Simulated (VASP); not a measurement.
# AlN: GW band gap, scheme by scheme

AlN, P6_3mc (no. 186), 4 atoms in the cell. PBE, GW; PAW potentials Al_GW, N_GW (PBE set).

| GW scheme | Iterations | Frequency points | Quasiparticle gap on the mesh (eV) | Gap of the starting point on the mesh (eV) | Quasiparticle gap at the zone centre (eV) | Starting gap at the zone centre (eV) | Correction of the gap between the band edges on the mesh (eV) | Time (s) |
|---|---|---|---|---|---|---|---|---|
| evGW0 low-scaling | 4 | 12 | 6.03 | 4.20 | 6.03 | 4.20 | 1.82 | 678 |
| evGW0 | 4 | 96 | 6.04 | 4.20 | 6.04 | 4.20 | 1.84 | 109 |
| QSGW0 | 4 | 96 | 6.14 | 4.20 | 6.14 | 4.20 | 1.94 | 205 |
| COHSEX | 6 | 1 | 7.87 | 4.20 | 7.87 | 4.20 | 3.67 | 211 |

Limits: row 3: the gap still moves by 0.04 eV in the last iteration; row 4: static COHSEX leaves out the dynamics of the screening and gives gaps that are too wide.

## Input of the first row

INCAR.step1:
```
ALGO = Normal
EDIFF = 1E-8
ENCUT = 500
GGA = PE
ISMEAR = 0
KPAR = 2
LASPH = True
LCHARG = False
LREAL = False
LWAVE = True
NELM = 150
PREC = Accurate
SIGMA = 0.05
```

INCAR.step2, as INCAR.step1 but for:
```
- ALGO = Normal
- NELM = 150
+ ALGO = Exact
+ ISTART = 1
+ LOPTICS = True
+ NBANDS = 200
+ NELM = 1
```

INCAR.step3:
```
ALGO = EVGW0R
ENCUT = 500
ENCUTGW = 160
GGA = PE
ISMEAR = 0
ISTART = 1
LASPH = True
LCHARG = False
LFOCKSTD = True
LREAL = False
LWAVE = False
MAXMEM = 1800
NBANDS = 200
NBANDSGW = 18
NELMGW = 4
NOMEGA = 12
PREC = Accurate
PRECFOCK = Fast
SIGMA = 0.05
```

KPOINTS:
```
k-points
0
Gamma
  3 3 2
```

POSCAR:
```
AlN
1.0
    3.1130000000      0.0000000000      0.0000000000
   -1.5565000000      2.6959370820      0.0000000000
    0.0000000000      0.0000000000      4.9810000000
Al N
2 2
Direct
    0.6666666667      0.3333333333      0.5000000000
    0.3333333333      0.6666666667      0.0000000000
    0.6666666667      0.3333333333      0.8800000000
    0.3333333333      0.6666666667      0.3800000000
```

Commands (each step's output is kept before the next begins):
```
cat potpaw_PBE.64/Al_GW/POTCAR potpaw_PBE.64/N_GW/POTCAR > POTCAR
cp INCAR.step1 INCAR
mpirun -np 4 vasp_std > vasp.out
cp INCAR.step2 INCAR
mpirun -np 4 vasp_std > vasp.out
cp INCAR.step3 INCAR
mpirun -np 4 vasp_std > vasp.out
```

Changes of the last row against the first:
```
(step 3)
- ALGO = EVGW0R
- NOMEGA = 12
- NELMGW = 4
- MAXMEM = 1800
- LFOCKSTD = True
+ ALGO = QPGW
+ NOMEGA = 1
+ NELMGW = 6
+ LOPTICS = True
+ LPEAD = True
+ KPAR = 2
```

VASP 6.6.1 took 678 s on 4 cores (AMD EPYC 7R13 (Zen 3)), a shared host.
